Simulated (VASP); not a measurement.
# Sc3InB (Pm-3m) in VASP: a series of runs, part 2 of 2

VASP 6.6.1. The steps go on from the part before.

## Step 4: Single point, r2SCAN

This run uses another cell than the first one, of 21.78 Å³/atom.

The input, POSCAR:

```
Sc3InB
1.0
    4.7756090500      0.0000000000      0.0000000000
    0.0000000000      4.7756090500      0.0000000000
    0.0000000000      0.0000000000      4.7756090500
Sc In B
3 1 1
Direct
    0.0000000000      0.5000000000      0.5000000000
    0.5000000000      0.0000000000      0.5000000000
    0.5000000000      0.5000000000      0.0000000000
    0.0000000000      0.0000000000      0.0000000000
    0.5000000000      0.5000000000      0.5000000000
```

The input, INCAR.step1:

```
SYSTEM = Sc3InB
  ALGO = Normal
  EDIFF = 1E-4
  ENCUT = 520
  GGA = PE
  ISMEAR = -1
  LASPH = .TRUE.
  LCHARG = .FALSE.
  LREAL = .FALSE.
  LWAVE = .TRUE.
  NBANDS = 32
  NELM = 100
  PREC = Accurate
  SIGMA = 0.1
```

The input, INCAR.step2:

```
SYSTEM = Sc3InB
  ALGO = Normal
  EDIFF = 1E-7
  ENCUT = 520
  ISIF = 2
  ISMEAR = -1
  ISTART = 1
  LASPH = .TRUE.
  LCHARG = .FALSE.
  LMIXTAU = .TRUE.
  LREAL = .FALSE.
  LWAVE = .FALSE.
  METAGGA = R2SCAN
  NBANDS = 32
  NELM = 100
  PREC = Accurate
  SIGMA = 0.1
```

The input, KPOINTS:

```
k-points
0
G
  7 7 7
  0 0 0
```

Potentials or basis: VASP PAW PBE potentials, release 64 (Sc_sv, In_d, B).

On the command line:

```bash
$ cat potpaw_PBE.64/Sc_sv/POTCAR potpaw_PBE.64/In_d/POTCAR potpaw_PBE.64/B/POTCAR > POTCAR
$ cp INCAR.step1 INCAR
$ mpirun -np 1 vasp_std > vasp.out
$ cp INCAR.step2 INCAR
$ mpirun -np 1 vasp_std > vasp.out
```

OUTCAR:

```text
SYSTEM = Sc3InB
   EDIFF = 1E-7
   ENCUT = 520
   ISIF = 2
   ISMEAR = -1
   ISTART = 1
   LASPH = .TRUE.
   LREAL = .FALSE.
   METAGGA = R2SCAN
   NELM = 100
   PREC = Accurate

 ion  position               nearest neighbor table
   1  0.000  0.500  0.500-   5 2.39   5 2.39   4 3.38   2 3.38   3 3.38   4 3.38   2 3.38   4 3.38
                             4 3.38   2 3.38   3 3.38   3 3.38   3 3.38   2 3.38
   2  0.500  0.000  0.500-   5 2.39   5 2.39   4 3.38   1 3.38   3 3.38   4 3.38   1 3.38   3 3.38
                             3 3.38   3 3.38   1 3.38   4 3.38   4 3.38   1 3.38
   3  0.500  0.500  0.000-   5 2.39   5 2.39   4 3.38   1 3.38   1 3.38   2 3.38   2 3.38   2 3.38
                             4 3.38   2 3.38   1 3.38   4 3.38   1 3.38   4 3.38
   4  0.000  0.000  0.000-   1 3.38   2 3.38   3 3.38   1 3.38   2 3.38   1 3.38   3 3.38   1 3.38
                             2 3.38   3 3.38   2 3.38   3 3.38
   5  0.500  0.500  0.500-   1 2.39   2 2.39   3 2.39   3 2.39   2 2.39   1 2.39

  LATTYP: Found a simple cubic cell.
 ALAT       =     4.7756090500

  Lattice vectors:

 A1 = (   4.7756090500,   0.0000000000,   0.0000000000)
 A2 = (   0.0000000000,   4.7756090500,   0.0000000000)
 A3 = (   0.0000000000,   0.0000000000,   4.7756090500)

Analysis of symmetry for initial positions (statically):
=====================================================================
 Subroutine PRICEL returns:
 Original cell was already a primitive cell.

 Routine SETGRP: Setting up the symmetry group for a
 simple cubic supercell.

 Subroutine GETGRP returns: Found 48 space group operations
 (whereof 48 operations were pure point group operations)
 out of a pool of 48 trial point group operations.

The static configuration has the point symmetry O_h .

Analysis of symmetry for dynamics (positions and initial velocities):
=====================================================================
 Subroutine PRICEL returns:
 Original cell was already a primitive cell.

 Routine SETGRP: Setting up the symmetry group for a
 simple cubic supercell.

 Subroutine GETGRP returns: Found 48 space group operations
 (whereof 48 operations were pure point group operations)
 out of a pool of 48 trial point group operations.

The dynamic configuration has the point symmetry O_h .

 Subroutine INISYM returns: Found 48 space group operations
 (whereof 48 operations are pure point group operations),
 and found     1 'primitive' translations

----------------------------------------------------------------------------------------

                                     Primitive cell

  volume of cell :     108.9146

  direct lattice vectors                    reciprocal lattice vectors
     4.775609050  0.000000000  0.000000000     0.209397375  0.000000000  0.000000000
     0.000000000  4.775609050  0.000000000     0.000000000  0.209397375  0.000000000
     0.000000000  0.000000000  4.775609050     0.000000000  0.000000000  0.209397375

  length of vectors
     4.775609050  4.775609050  4.775609050     0.209397375  0.209397375  0.209397375

  position of ions in fractional coordinates (direct lattice)
     0.000000000  0.500000000  0.500000000
     0.500000000  0.000000000  0.500000000
     0.500000000  0.500000000  0.000000000
     0.000000000  0.000000000  0.000000000
[... 36 lines left out ...]
 Following reciprocal coordinates:
            Coordinates               Weight
  0.000000  0.000000  0.000000      1.000000
  0.142857  0.000000  0.000000      6.000000
  0.285714  0.000000  0.000000      6.000000
  0.428571  0.000000  0.000000      6.000000
  0.142857  0.142857  0.000000     12.000000
  0.285714  0.142857  0.000000     24.000000
[... 12 lines left out ...]
  0.428571  0.428571  0.285714     24.000000
  0.428571  0.428571  0.428571      8.000000
   k-points           NKPTS =     20   k-points in BZ     NKDIM =     20   number of bands    NBANDS=     32
   number of dos      NEDOS =    301   number of ions     NIONS =      5
   total plane-waves  NPLWV =  46656
   dimension x,y,z NGX =    36 NGY =   36 NGZ =   36
   dimension x,y,z NGXF=    72 NGYF=   72 NGZF=   72
   ions per type =               3   1   1
   NGX,Y,Z   is equivalent  to a cutoff of  12.53, 12.53, 12.53 a.u.
   NGXF,Y,Z  is equivalent  to a cutoff of  25.06, 25.06, 25.06 a.u.
 SYSTEM =  Sc3InB
   PREC   = accura    normal or accurate (medium, high low for compatibility)
   ISTART =      1    job   : 0-new  1-cont  2-samecut
   ICHARG =      0    charge: 1-file 2-atom 10-const
   ISPIN  =      1    spin polarized calculation?
   LNONCOLLINEAR =      F non collinear calculations
   LSORBIT =      F    spin-orbit coupling
   LASPH  =      T    aspherical Exc in radial PAW
   ENCUT  =  520.0 eV  38.22 Ry    6.18 a.u.   8.88  8.88  8.88*2*pi/ulx,y,z
   NELM   =    100;   NELMIN=  2; NELMDL=  0     # of ELM steps
   EDIFF  = 0.1E-06   stopping-criterion for ELM
   LREAL  =      F    real-space projection
   EDIFFG = 0.1E-05   stopping-criterion for IOM
   NSW    =      0    number of steps for IOM
   IBRION =     -1    ionic relax: 0-MD 1-quasi-New 2-CG
   NFREE  =      0    steps in history (QN), initial steepest desc. (CG)
   ISIF   =      2    stress and relaxation
   ISYM   =      2    0-nonsym 1-usesym 2-fastsym
   POTIM  = 0.5000    time-step for ionic-motion
   TEBEG  =    0.0;   TEEND  =   0.0 temperature during run
   PSTRESS=    0.0 pullay stress
   NELECT =      49.0000    total number of electrons
   NUPDOWN=      -1.0000    fix difference up-down
   EMIN   =  10.00;   EMAX   =-10.00  energy-range for DOS
   EFERMI =   0.00;   METHOD = LEGACY
   ISMEAR =    -1;   SIGMA  =   0.10  broadening in eV -4-tet -1-fermi 0-gaus
   EFERMI_NEDOS =   21; number of points for ismear=-14 and -15
   IALGO  =     38    algorithm
   IMIX   =      4    mixing-type and parameters
     AMIX     =   0.40;   BMIX     =  1.00
     AMIX_MAG =   1.60;   BMIX_MAG =  1.00
  volume/ion in A,a.u.               =      21.78       147.00
  Fermi-wavevector in a.u.,A,eV,Ry     =   1.254425  2.370520 21.409890  1.573582
  Thomas-Fermi vector in A             =   2.388231
   LORBIT       =      0    0 simple, 1 ext, 2 COOP (PROOUT), +10 PAW based schemes
   METAGGA = R2SCAN    functional components
   LHFCALC =     F    Hartree Fock is set to
   AEXX    =    0.0000 exact exchange contribution
   IVDW    =     0    specifies the selected vdW correction
   LEPSILON=     F    determine dielectric tensor
   LRPA    =     F    only Hartree local field effects (RPA)
 non-spin polarized calculation
  energy-cutoff  :      520.00
  volume of cell :      108.91
 maximum number of plane-waves:      2956
 NGX is ok and might be reduce to    36
   NGX = 17   NGY = 17   NGZ = 17

 number of electron      49.0000036 magnetization

 Free energy of the ion-electron system (eV)
  ---------------------------------------------------
  ext. energy  EPLUGINS =         0.00000000
  ---------------------------------------------------
  free energy    TOTEN  =       -66.49282084 eV

  energy without entropy =      -66.36232231  energy(sigma->0) =      -66.42757157

 E-fermi :   4.1363     XC(G=0): -10.7327

 val. band max:        4.1219101958   @ k =   0.2857   0.2857   0.0000
 cond. band min:       4.1447045166   @ k =   0.1429   0.1429   0.0000
 fundamental gap:      0.0227943208
 Fermi energy:         4.1362886601

 k-point     1 :       0.0000    0.0000    0.0000
  band No.  band energies     occupation
      1     -47.2464      2.00000
      2     -47.2053      2.00000
      3     -47.2053      2.00000
      4     -25.0027      2.00000
      5     -25.0027      2.00000
      6     -25.0027      2.00000
[... 689 lines left out ...]
     31       6.2417      0.00000
     32       7.2108      0.00000

------------------------ aborting loop because EDIFF is reached ----------------------------------------

  FORCE on cell =-STRESS in cart. coord.  units (eV):
  Direction    XX          YY          ZZ          XY          YZ          ZX
  --------------------------------------------------------------------------------------
  -------------------------------------------------------------------------------------
  Total       -2.7714407     -2.7714407     -2.7714407     -0.0000000     -0.0000000      0.0000000
  in kB      -40.7689829    -40.7689829    -40.7689829     -0.0000000     -0.0000000      0.0000000
  external PRESSURE =     -40.7689829 kB  Pullay stress =       0.0000000 kB

 VOLUME and BASIS-vectors are now :
 -----------------------------------------------------------------------------
  energy-cutoff  :      520.00
  volume of cell :      108.91
      direct lattice vectors                 reciprocal lattice vectors
     4.775609050  0.000000000  0.000000000     0.209397375  0.000000000  0.000000000
     0.000000000  4.775609050  0.000000000     0.000000000  0.209397375  0.000000000
     0.000000000  0.000000000  4.775609050     0.000000000  0.000000000  0.209397375

 POSITION                                       TOTAL-FORCE (eV/Angst)
 -----------------------------------------------------------------------------------
      0.00000      2.38780      2.38780         0.000000      0.000000      0.000000
      2.38780      0.00000      2.38780         0.000000      0.000000      0.000000
      2.38780      2.38780      0.00000         0.000000      0.000000      0.000000
      0.00000      0.00000      0.00000         0.000000      0.000000      0.000000
      2.38780      2.38780      2.38780         0.000000      0.000000      0.000000
 -----------------------------------------------------------------------------------
    total drift:                                0.000000      0.000000      0.000000

  FREE ENERGIE OF THE ION-ELECTRON SYSTEM (eV)
  ---------------------------------------------------
  free  energy   TOTEN  =       -66.4928208355 eV

  energy  without entropy=      -66.3623223093  energy(sigma->0) =      -66.42757157
```

Run time: 2.2 min. Hardware: 1 thread of Intel Xeon 6975P-C (Granite Rapids), shared host; peak memory 0.25 GiB.

What came out:

| Item | Value |
| --- | --- |
| Free energy | -66.4928 eV |
| Pressure | -4.1 GPa |
| Band gap on the k mesh | zero (an odd number of electrons rules out a gap without spin polarisation) |

Levels at points of the mesh, in eV from the Fermi level:
```csv
k point,band 23,band 24,band 25,band 26,band 27,band 28
"(0.00, 0.00, 0.00)",0.09,0.09,0.48,0.48,0.48,2.76
```

Caveat: the cell stands under tension; the PAW data sets were made with another functional, which shifts forces and pressure a little; spin-orbit coupling is left out, which moves the levels of the heavy elements.

## Step 5: The runs side by side

```tsv
cell	gap on the mesh (eV)	pressure (GPa)
a = 4.715 Å, 5 atoms	none	-1.3
a = 4.745 Å, 5 atoms	none	-2.8
a = 4.776 Å, 5 atoms	none	-4.1
```

Alike in all rows: task single point; level r2SCAN; potentials or basis VASP PAW PBE potentials, release 64 (Sc_sv, In_d, B); no spin polarisation; k mesh 7 × 7 × 7; cutoff (eV) 520; smearing fermi-dirac 0.1 eV.

Caveats: the PAW data sets were made with another functional, which shifts forces and pressure a little; spin-orbit coupling is left out, which moves the levels of the heavy elements; the cell stands under tension (at least some runs).

Total energies depend on the potentials used, so only differences within one code and one set of settings carry meaning.
